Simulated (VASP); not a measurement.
# Quasiparticle energies of HfS2 in VASP

Aim: the quasiparticle gap of HfS2, and what it costs to get it. The cell is of the CdI2 type, one of the forms listed for this formula. The start joins lattice constants measured in a paper with the fractional positions of a database entry.

Main program and level: VASP 6.6.1; PBE; plane waves and PAW (Hf_sv_GW, S_GW), in the first sound run; inputs show where later runs differ.

**Measured values to reproduce.**

For HfS2, 1T layered (bulk crystal), “Stress-Tuned Optical Transitions in Layered 1T-MX2 (M=Hf, Zr, Sn; X=S, Se) Crystals” (2022, pmc:9565717) quotes earlier work: band gap (fundamental indirect gap, first of three quoted experimental values) 1.96 eV [Literature value, temperature not stated; other quoted experiments give 1.80 and 1.87 eV.].

### Step 1. The structure

The structure is trigonal, space group P-3m1 (No. 164). The conventional cell has a = 3.635 Å, b = 3.635 Å, c = 5.850 Å, α = 90.00°, β = 90.00°, γ = 120.00°. Hf has 6 S at 2.55 Å nearest. Nearest to S lie 3 Hf at 2.55 Å. Farther neighbours and most contacts between anions are not listed.

As a file:

```
Hf S
1.0
     3.63500    0.00000    0.00000
    -1.81750    3.14800    0.00000
     0.00000    0.00000    5.85000
Hf S
1 2
Cartesian
  0.0000 0.0000 0.0000
  1.8175 1.0493 4.4062
  0.0000 2.0987 1.4438
```

### Step 2. Ground state

The orbitals come from a self-consistent PBE run with a tight EDIFF and a narrow smearing. KPOINTS_OPT adds the bands along a path, which shows whether the mesh holds the band edges.

The input, INCAR:

```
SYSTEM = HfS2
PREC = Accurate
ENCUT = 330
EDIFF = 1E-08
NELM = 100
ISMEAR = 0
SIGMA = 0.01
LREAL = .FALSE.
ALGO = Normal
GGA = PE
NBANDS = 18
LASPH = .TRUE.
LORBIT = 11
LWAVE = .TRUE.
LCHARG = .FALSE.
KPAR = 8
```

The input, POSCAR:

```
HfS2
1.0
    3.6350000000      0.0000000000      0.0000000000
   -1.8175000000      3.1480020000      0.0000000000
    0.0000000000      0.0000000000      5.8500000000
Hf S
1 2
Direct
    0.0000000000      0.0000000000      0.0000000000
    0.6666666700      0.3333333300      0.7531927089
    0.3333333300      0.6666666700      0.2468072911
```

The input, KPOINTS:

```
Automatic mesh
0
Gamma
6 6 4
0 0 0
```

The input, KPOINTS_OPT:

```
Line mode
12
Line-mode
Reciprocal
  0.00000000   0.00000000   0.00000000 GAMMA
  0.50000000   0.00000000   0.00000000 M

  0.50000000   0.00000000   0.00000000 M
  0.33333333   0.33333333   0.00000000 K

  0.33333333   0.33333333   0.00000000 K
  0.00000000   0.00000000   0.00000000 GAMMA

  0.00000000   0.00000000   0.00000000 GAMMA
  0.00000000   0.00000000   0.50000000 A

  0.00000000   0.00000000   0.50000000 A
  0.50000000   0.00000000   0.50000000 L

  0.50000000   0.00000000   0.50000000 L
  0.33333333   0.33333333   0.50000000 H

  0.33333333   0.33333333   0.50000000 H
  0.00000000   0.00000000   0.50000000 A

  0.50000000   0.00000000   0.50000000 L
  0.50000000   0.00000000   0.00000000 M

  0.33333333   0.33333333   0.00000000 K
  0.33333333   0.33333333   0.50000000 H
```

Potentials, in the order of the species: Hf_sv_GW and S_GW (PBE family, release 64).

The run is started by

```bash
mpirun -np 8 vasp_std
```

The log of the run:

```text
[banner, memory and clock lines left out]
running    8 mpi-ranks, on    1 nodes
 distrk:  each k-point on    1 cores,    8 groups
 distr:  one band on    1 cores,    1 groups

 POSCAR found type information on POSCAR HfS
 POSCAR found :  2 types and       3 ions
|                                                                             |
|           W    W    AA    RRRRR   N    N  II  N    N   GGGG   !!!           |
|           W    W   A  A   R    R  NN   N  II  NN   N  G    G  !!!           |
|           W    W  A    A  R    R  N N  N  II  N N  N  G       !!!           |
|           W WW W  AAAAAA  RRRRR   N  N N  II  N  N N  G  GGG   !            |
|           WW  WW  A    A  R   R   N   NN  II  N   NN  G    G                |
|           W    W  A    A  R    R  N    N  II  N    N   GGGG   !!!           |
|                                                                             |
|     For optimal performance we recommend to set                             |
|       NCORE = 2 up to number-of-cores-per-socket                            |
|     NCORE specifies how many cores store one orbital (NPAR=cpu/NCORE).      |
|     This setting can greatly improve the performance of VASP for DFT.       |
|     The default, NCORE=1 might be grossly inefficient on modern             |
|     multi-core architectures or massively parallel machines. Do your        |
|     Unfortunately you need to use the default for GW and RPA                |
|     calculations (for HF NCORE is supported but not extensively tested      |
|     yet).                                                                   |
|                                                                             |

 LDA part: xc-table for (Slater+PW92), standard interpolation
 POSCAR, INCAR and KPOINTS ok, starting setup
 FFT: planning ... GRIDC
 FFT: planning ... GRID_SOFT
 FFT: planning ... GRID
 WAVECAR not read
 entering main loop
       N       E                     dE             d eps       ncg     rms          rms(c)
DAV:   1     0.126933955819E+03    0.12693E+03   -0.93372E+03   864   0.856E+02
DAV:   2    -0.207802773724E+02   -0.14771E+03   -0.14545E+03  1142   0.234E+02
DAV:   3    -0.282791441731E+02   -0.74989E+01   -0.74841E+01  1134   0.583E+01
DAV:   4    -0.284833068130E+02   -0.20416E+00   -0.20412E+00  1432   0.746E+00
DAV:   5    -0.284845777599E+02   -0.12709E-02   -0.12709E-02  1204   0.598E-01    0.862E+01
DAV:   6    -0.258238056023E+02    0.26608E+01   -0.69852E+00   956   0.125E+01    0.642E+01
DAV:   7    -0.259144542898E+02   -0.90649E-01   -0.39953E+00  1168   0.108E+01    0.612E+00
DAV:   8    -0.256764293971E+02    0.23802E+00   -0.10993E+00   970   0.524E+00    0.350E+00
DAV:   9    -0.256577946388E+02    0.18635E-01   -0.14788E-01  1080   0.201E+00    0.910E+00
DAV:  10    -0.256554867419E+02    0.23079E-02   -0.26939E-02  1102   0.885E-01    0.244E+00
DAV:  11    -0.256555876466E+02   -0.10090E-03   -0.12172E-03  1128   0.210E-01    0.101E+00
DAV:  12    -0.256555530649E+02    0.34582E-04   -0.25714E-04  1118   0.970E-02    0.486E-01
DAV:  13    -0.256555569599E+02   -0.38950E-05   -0.30593E-05  1178   0.312E-02    0.164E-01
DAV:  14    -0.256555579288E+02   -0.96893E-06   -0.37373E-06  1078   0.112E-02    0.158E-02
DAV:  15    -0.256555578772E+02    0.51551E-07   -0.56823E-07  1174   0.426E-03    0.120E-02
DAV:  16    -0.256555578892E+02   -0.11971E-07   -0.10033E-07  1146   0.187E-03    0.298E-04
DAV:  17    -0.256555579105E+02   -0.21237E-07   -0.10466E-08   880   0.648E-04    0.182E-03
DAV:  18    -0.256555579190E+02   -0.85142E-08   -0.13825E-09   578   0.235E-04
   1 F= -.25655558E+02 E0= -.25655558E+02  d E =-.118630-175
 Start KPOINTS_OPT (optional k-point list driver)
k-point batch [1-24\108]
       N       E                     dE             ncg
DAV:   1    -0.328009029845E+04   -0.15204E+05      920
DAV:   2    -0.644949165091E+04   -0.31694E+04     1152
DAV:   3    -0.659404054748E+04   -0.14455E+03     1172
DAV:   4    -0.659869347977E+04   -0.46529E+01     1358
DAV:   5    -0.659872372750E+04   -0.30248E-01     1256
DAV:   6    -0.659872434118E+04   -0.61368E-03     1358
DAV:   7    -0.659872434280E+04   -0.16172E-05     1280
DAV:   8    -0.659872434283E+04   -0.28318E-07     1150
DAV:   9    -0.659872434283E+04   -0.18572E-08     1056
[...]
k-point batch [97-108\108]
       N       E                     dE             ncg
DAV:   1     0.609575667795E+04   -0.10686E+05      488
DAV:   2     0.467653077594E+04   -0.14192E+04      572
DAV:   3     0.461214511941E+04   -0.64386E+02      598
DAV:   4     0.461029842009E+04   -0.18467E+01      644
DAV:   5     0.461028460565E+04   -0.13814E-01      606
DAV:   6     0.461028435959E+04   -0.24605E-03      640
DAV:   7     0.461028435886E+04   -0.72918E-06      604
DAV:   8     0.461028435885E+04   -0.10508E-07      534
DAV:   9     0.461028435885E+04    0.16007E-09      496
 writing wavefunctions
```

The job ended after 9.6 s (8 MPI ranks of AMD EPYC 9R45, shared host; peak memory 1.3 GiB).

Lines that name or quote the potential files are left out of all logs, and their timing lines are given in words.

Parts of OUTCAR (step 2):

```text
ion  position               nearest neighbor table
   1  0.000  0.000  0.000-   3 2.55   2 2.55   3 2.55   2 2.55   2 2.55   3 2.55
   2  0.667  0.333  0.753-   1 2.55   1 2.55   1 2.55
   3  0.333  0.667  0.247-   1 2.55   1 2.55   1 2.55

  LATTYP: Found a hexagonal cell.
 ALAT       =     3.6350000000
 C/A-ratio  =     1.6093535076

 Subroutine GETGRP returns: Found 12 space group operations
 (whereof 12 operations were pure point group operations)

The static configuration has the point symmetry D_3d.

 Found     24 irreducible k-points:

   k-points           NKPTS =     24   k-points in BZ     NKDIM =     24   number of bands    NBANDS=     18

   dimension x,y,z NGX =    24 NGY =   24 NGZ =   36
   dimension x,y,z NGXF=    48 NGYF=   48 NGZF=   72

   ENCUT  =  330.0 eV  24.25 Ry    4.92 a.u.   5.38  5.38  8.67*2*pi/ulx,y,z

   NELECT =      24.0000    total number of electrons

 k-points in reciprocal lattice and weights: Automatic mesh
   0.00000000  0.00000000  0.00000000       0.007
   0.16666667  0.00000000  0.00000000       0.042
   0.33333333  0.00000000  0.00000000       0.042
   0.50000000  0.00000000  0.00000000       0.021
   0.16666667  0.16666667  0.00000000       0.042
   0.33333333  0.16666667  0.00000000       0.083
   0.33333333  0.33333333  0.00000000       0.014
   0.00000000  0.00000000  0.25000000       0.014
   0.16666667  0.00000000  0.25000000       0.042
[...]
0.33333333  0.16666667  0.50000000       0.083
   0.33333333  0.33333333  0.50000000       0.014

 average (electrostatic) potential at core
       1 -87.3720       2 -89.1808       3 -89.1808

 E-fermi :   4.8878

 k-point     1 :       0.0000    0.0000    0.0000
  band No.  band energies     occupation
    ...
      8       1.8340      2.00000
      9       1.8340      2.00000
     10       4.5413      2.00000
     11       4.5413      2.00000
     12       4.6891      2.00000
     13       6.5819      0.00000
     14       6.5819      0.00000
     15       7.2078      0.00000
     16       9.9741      0.00000
     17       9.9741      0.00000
    ...

 k-point     2 :       0.1667    0.0000    0.0000
  band No.  band energies     occupation
    ...
      8       1.5499      2.00000
      9       1.9883      2.00000
     10       2.9620      2.00000
     11       3.9299      2.00000
     12       4.5696      2.00000
     13       6.4704      0.00000
     14       7.3225      0.00000
     15       7.6571      0.00000
     16       9.6498      0.00000
     17      10.0048      0.00000
    ...

 k-point     3 :       0.3333    0.0000    0.0000
  band No.  band energies     occupation
    ...
      8       1.4472      2.00000
      9       1.5816      2.00000
     10       2.1727      2.00000
     11       3.3610      2.00000
     12       3.5555      2.00000
     13       6.0106      0.00000
     14       8.1884      0.00000
     15       8.4603      0.00000
     16      10.5754      0.00000
     17      10.5880      0.00000
    ...

  Total        0.3065706      0.3065705      0.6204479      0.0000000      0.0000000      0.0000000
  in kB        7.3374605      7.3374589     14.8498011      0.0000000      0.0000000      0.0000000
  external PRESSURE =       9.8415735 kB  Pullay stress =       0.0000000 kB

  energy-cutoff  :      330.00
  volume of cell :       66.94
      direct lattice vectors                 reciprocal lattice vectors
     3.635000000  0.000000000  0.000000000     0.275103164  0.158830903  0.000000000
    -1.817500000  3.148002000  0.000000000     0.000000000  0.317661806  0.000000000
     0.000000000  0.000000000  5.850000000     0.000000000  0.000000000  0.170940171

 POSITION                                       TOTAL-FORCE (eV/Angst)
 -----------------------------------------------------------------------------------
      0.00000      0.00000      0.00000         0.000000      0.000000      0.000000
      1.81750      1.04933      4.40618        -0.000000      0.000000     -0.010299
     -0.00000      2.09867      1.44382         0.000000     -0.000000      0.010299
 -----------------------------------------------------------------------------------
    total drift:                                0.000000      0.000000     -0.000000

  FREE ENERGIE OF THE ION-ELECTRON SYSTEM (eV)
  ---------------------------------------------------
  free  energy   TOTEN  =       -25.6555579190 eV

  energy  without entropy=      -25.6555579190  energy(sigma->0) =      -25.65555792

 total charge
# of ion       s       p       d       f       tot
--------------------------------------------------
    1        4.013   5.998   1.211   0.050  11.272
    2        1.331   2.393   0.031   0.000   3.754
    3        1.331   2.393   0.031   0.000   3.754
--------------------------------------------------
tot          6.675  10.784   1.273   0.050  18.781

[... 3 further parts left out ...]
```

This step gave:

```yaml
free_energy_toten: -25.66 eV
fermi_energy: 4.888 eV
pressure: 0.9842 GPa
least_gap_on_mesh_and_path: 0.9906 eV
least_direct_gap_on_mesh_and_path: 1.880 eV
```

The highest empty bands on the path are converged less tightly, to about 0.1 eV. The electronic bands at the labelled points (eV, zero at the valence-band top; v1 is the highest filled band, c1 the lowest empty one):

```tsv
point	v4	v3	v2	v1	c1	c2	c3	c4
Γ	-2.86	-0.15	-0.15	-0.01	1.89	1.89	2.51	5.28
0.45 of the way	-2.62	-2.50	-1.04	-0.40	1.60	2.98	3.25	5.24
M	-2.58	-2.54	-2.05	-1.42	1.13	3.93	3.96	6.18
0.55 of the way	-2.71	-2.37	-2.34	-1.74	2.13	3.60	3.72	5.51
K	-3.59	-2.23	-2.23	-1.71	2.48	3.60	3.60	5.55
0.55 of the way	-2.95	-2.44	-1.58	-0.51	2.08	2.59	3.69	4.87
Γ	-2.86	-0.15	-0.15	-0.01	1.89	1.89	2.51	5.28
0.45 of the way	-2.84	-0.78	-0.22	-0.22	1.87	1.87	2.68	5.46
A	-2.82	-1.91	-0.30	-0.30	1.84	1.84	2.77	5.74
0.45 of the way	-2.62	-2.15	-1.05	-0.93	1.53	3.03	3.66	4.81
L	-2.71	-2.42	-1.14	-0.93	0.99	3.91	4.00	5.63
0.55 of the way	-2.70	-2.55	-1.92	-1.33	1.87	3.63	3.70	5.41
H	-3.78	-2.29	-1.87	-1.87	2.68	3.24	3.24	6.16
0.45 of the way	-2.57	-2.08	-1.97	-0.94	2.35	2.39	3.98	5.08
A	-2.82	-1.91	-0.30	-0.30	1.84	1.84	2.77	5.74
jump to L	-2.71	-2.42	-1.14	-0.93	0.99	3.91	4.00	5.63
0.55 of the way	-2.62	-2.46	-1.52	-1.29	1.10	3.92	3.98	5.76
M	-2.58	-2.54	-2.05	-1.42	1.13	3.93	3.96	6.18
jump to K	-3.59	-2.23	-2.23	-1.71	2.48	3.60	3.60	5.55
0.45 of the way	-3.69	-2.07	-2.07	-1.94	2.57	3.43	3.43	5.80
H	-3.78	-2.29	-1.87	-1.87	2.68	3.24	3.24	6.16
```

Of the projections kept (Hf, S), the largest for each band there; the rest of the weight can lie on other orbitals:

```tsv
point	v4	v3	v2	v1	c1	c2	c3	c4
Γ	S 0.58	S 0.96	S 0.96	S 0.96	Hf 0.92	Hf 0.92	Hf 0.89	Hf 0.55
M	S 0.67	S 0.62	S 0.95	S 0.94	Hf 0.79	Hf 0.99	Hf 0.97	Hf 0.90
K	S 0.72	S 0.79	S 0.79	S 0.94	Hf 0.94	Hf 0.74	Hf 0.74	Hf 0.77
Γ	S 0.58	S 0.96	S 0.96	S 0.96	Hf 0.92	Hf 0.92	Hf 0.89	Hf 0.55
A	S 0.58	S 0.96	S 0.96	S 0.96	Hf 0.92	Hf 0.92	Hf 0.86	Hf 0.55
L	S 0.64	S 0.64	S 0.94	S 0.95	Hf 0.82	Hf 0.98	Hf 0.97	S 0.81
```

The electronic bands as a text plot (rows in eV, shown from -5.0 to 4.8 only):

```
    4.6 |                            +
    4.1 |      +++      ++                ++     ++++    ++++
    3.7 |     ++++++++++  +           ++++++++  +    +   +++++
    3.3 |   ++      + ++   +         + +     +++      +       +++
    2.9 |  ++           ++  +    ++++++         +      ++
    2.5 |+++        ++++  ++ ++++             +++++++        ++++
    2.1 |++        +    ++++++     ++        +      ++++
    1.7 |  ++     +           +++++++++                ++
    1.3 |    +++++                     ++  ++              ++
    0.9 |                                ++              ++
    0.5 |
    0.1 |***                ***
   -0.3 |** *             ** ********                  **
   -0.8 | ** *           *  *   *   ****  *        ****
   -1.2 |  ***          *  *     *   ********    **  **  ***
   -1.6 |     **** *****  * *       *       ***     * **  * **
   -2.0 |       ***     ** *      ** **      *********  *  ** ***
   -2.4 |   ************ **            *************     *****  *
   -2.8 |***** *** *    * ********************   *  ******* *
   -3.2 |  *****  ***  ******       *         * *     *   **
   -3.6 |           **** *        ***************   ******   ****
   -4.0 |   **       ** * *      *    **      * *****        ***
   -4.4 |  *  *    **  *   **   *       *    *   *
   -4.8 |**    ****          ***         ****            ****
         Γ      M    K        Γ   A       L    H       A|L M|K  H
```

The cell has a gap of 0.991 eV on mesh and path. Spin-orbit coupling is left out, which can shift or reorder these edges.

### Step 3. Empty bands, functional PBE

The next step needs empty bands that the ground-state run didn't converge, so the Hamiltonian is diagonalised exactly for NBANDS bands, in a single step. LOPTICS writes the k-derivatives of the orbitals (WAVEDER), which give the long-wavelength limit of the screening.

The input, INCAR:

```
SYSTEM = HfS2
PREC = Accurate
ENCUT = 330
ISMEAR = 0
SIGMA = 0.01
LREAL = .FALSE.
GGA = PE
NBANDS = 432
LASPH = .TRUE.
ALGO = Exact
NELM = 1
LWAVE = .TRUE.
LCHARG = .FALSE.
LOPTICS = .TRUE.
NEDOS = 1000
CSHIFT = 0.1
```

POSCAR is that of step 2.

KPOINTS is that of step 2.

The run is started by

```bash
mpirun -np 8 vasp_std
```

The log of the run:

```text
[banner, memory and clock lines left out]
running    8 mpi-ranks, on    1 nodes
 distrk:  each k-point on    8 cores,    1 groups
 distr:  one band on    1 cores,    8 groups

 POSCAR found type information on POSCAR HfS
 POSCAR found :  2 types and       3 ions
 [... a notice as in an earlier step ...]

 LDA part: xc-table for (Slater+PW92), standard interpolation
 found WAVECAR, reading the header
  number of bands has changed, file:    18 present:   432
  trying to continue reading WAVECAR, but it might fail
 POSCAR, INCAR and KPOINTS ok, starting setup
 FFT: planning ... GRIDC
 FFT: planning ... GRID_SOFT
 FFT: planning ... GRID
 reading WAVECAR
 random initialization beyond band           18
 the WAVECAR file was read successfully
 initial charge from wavefunction
 entering main loop
       N       E                     dE             d eps       ncg     rms          rms(c)
DIA:   1    -0.256555579150E+02   -0.25656E+02    0.00000E+00     0   0.000E+00
   1 F= -.25655558E+02 E0= -.25655558E+02  d E =-.438896E-17
 writing wavefunctions
 optical routines
 imaginary and real dielectric function
 recalculating local potential from charge density
 direction            1
 direction            2
 direction            3
```

Run time: 12 s. Hardware: 8 MPI ranks; peak memory 1.4 GiB.

From OUTCAR (step 3):

```text
The static configuration has the point symmetry D_3d.

 Found     24 irreducible k-points:

   k-points           NKPTS =     24   k-points in BZ     NKDIM =     24   number of bands    NBANDS=    432

   NELECT =      24.0000    total number of electrons

 E-fermi :   4.7437

 k-point     3 :       0.3333    0.0000    0.0000
  band No.  band energies     occupation
    ...
      8       1.4472      2.00000
      9       1.5816      2.00000
     10       2.1727      2.00000
     11       3.3611      2.00000
     12       3.5555      2.00000
     13       6.0106      0.00000
     14       8.1884      0.00000
     15       8.4603      0.00000
     16      10.5754      0.00000
     17      10.5880      0.00000
    ...

  Total        0.3065911      0.3065911      0.6204975      0.0000000      0.0000000      0.0000000
  in kB        7.3379523      7.3379507     14.8509878      0.0000000      0.0000000      0.0000000
  external PRESSURE =       9.8422969 kB  Pullay stress =       0.0000000 kB

 POSITION                                       TOTAL-FORCE (eV/Angst)
 -----------------------------------------------------------------------------------
      0.00000      0.00000      0.00000         0.000000      0.000000      0.000000
      1.81750      1.04933      4.40618        -0.000000      0.000000     -0.010291
     -0.00000      2.09867      1.44382        -0.000000      0.000000      0.010291
 -----------------------------------------------------------------------------------
    total drift:                                0.000000      0.000000     -0.000000

  FREE ENERGIE OF THE ION-ELECTRON SYSTEM (eV)
  ---------------------------------------------------
  free  energy   TOTEN  =       -25.6555579150 eV

  energy  without entropy=      -25.6555579150  energy(sigma->0) =      -25.65555791

 plasma frequency squared (from intraband transitions) (eV^2)
  --------------------------------------------------------------------------------------
       0.000       0.000       0.000
       0.000       0.000      -0.000
       0.000      -0.000       0.000

[... 13 parts as in an earlier step ...]
```

The gap is read on the k-mesh alone, so it is an upper bound where the band edges lie off the mesh.

A gap read on the k-mesh alone can miss the band edges.

Numbers from this step:

```
gap on the k-mesh              : 0.9974 eV
least direct gap on the k-mesh : 1.880 eV
```

WAVECAR now holds 432 bands for 24 electrons. Its independent-particle dielectric tensor has xx, yy, zz = 12.6, 12.6, 7.8 on this mesh, which isn't tested for convergence in mesh or bands and lacks local fields.

[end of part 1 of 4]

[Lines on the potential files, build, host, timing and source positions are cut from VASP's logs without a mark.]

[Logs are printed without paths, hosts, clocks, repeated set-up lines and the standing remarks that a program may print on its own settings, such as how far it seeks lower states.]

[Hosts, paths, dates, database ids (printed as entryN), source tags and the programs' standing remarks are cut or masked in the printed files.]

[Pressures printed for these runs are not shown converged in the cutoff: they can be off by several GPa and have the wrong sign.]

[In band tables of VASP the shares of atoms and orbitals are scaled to a sum of 1 inside the atoms' spheres.]
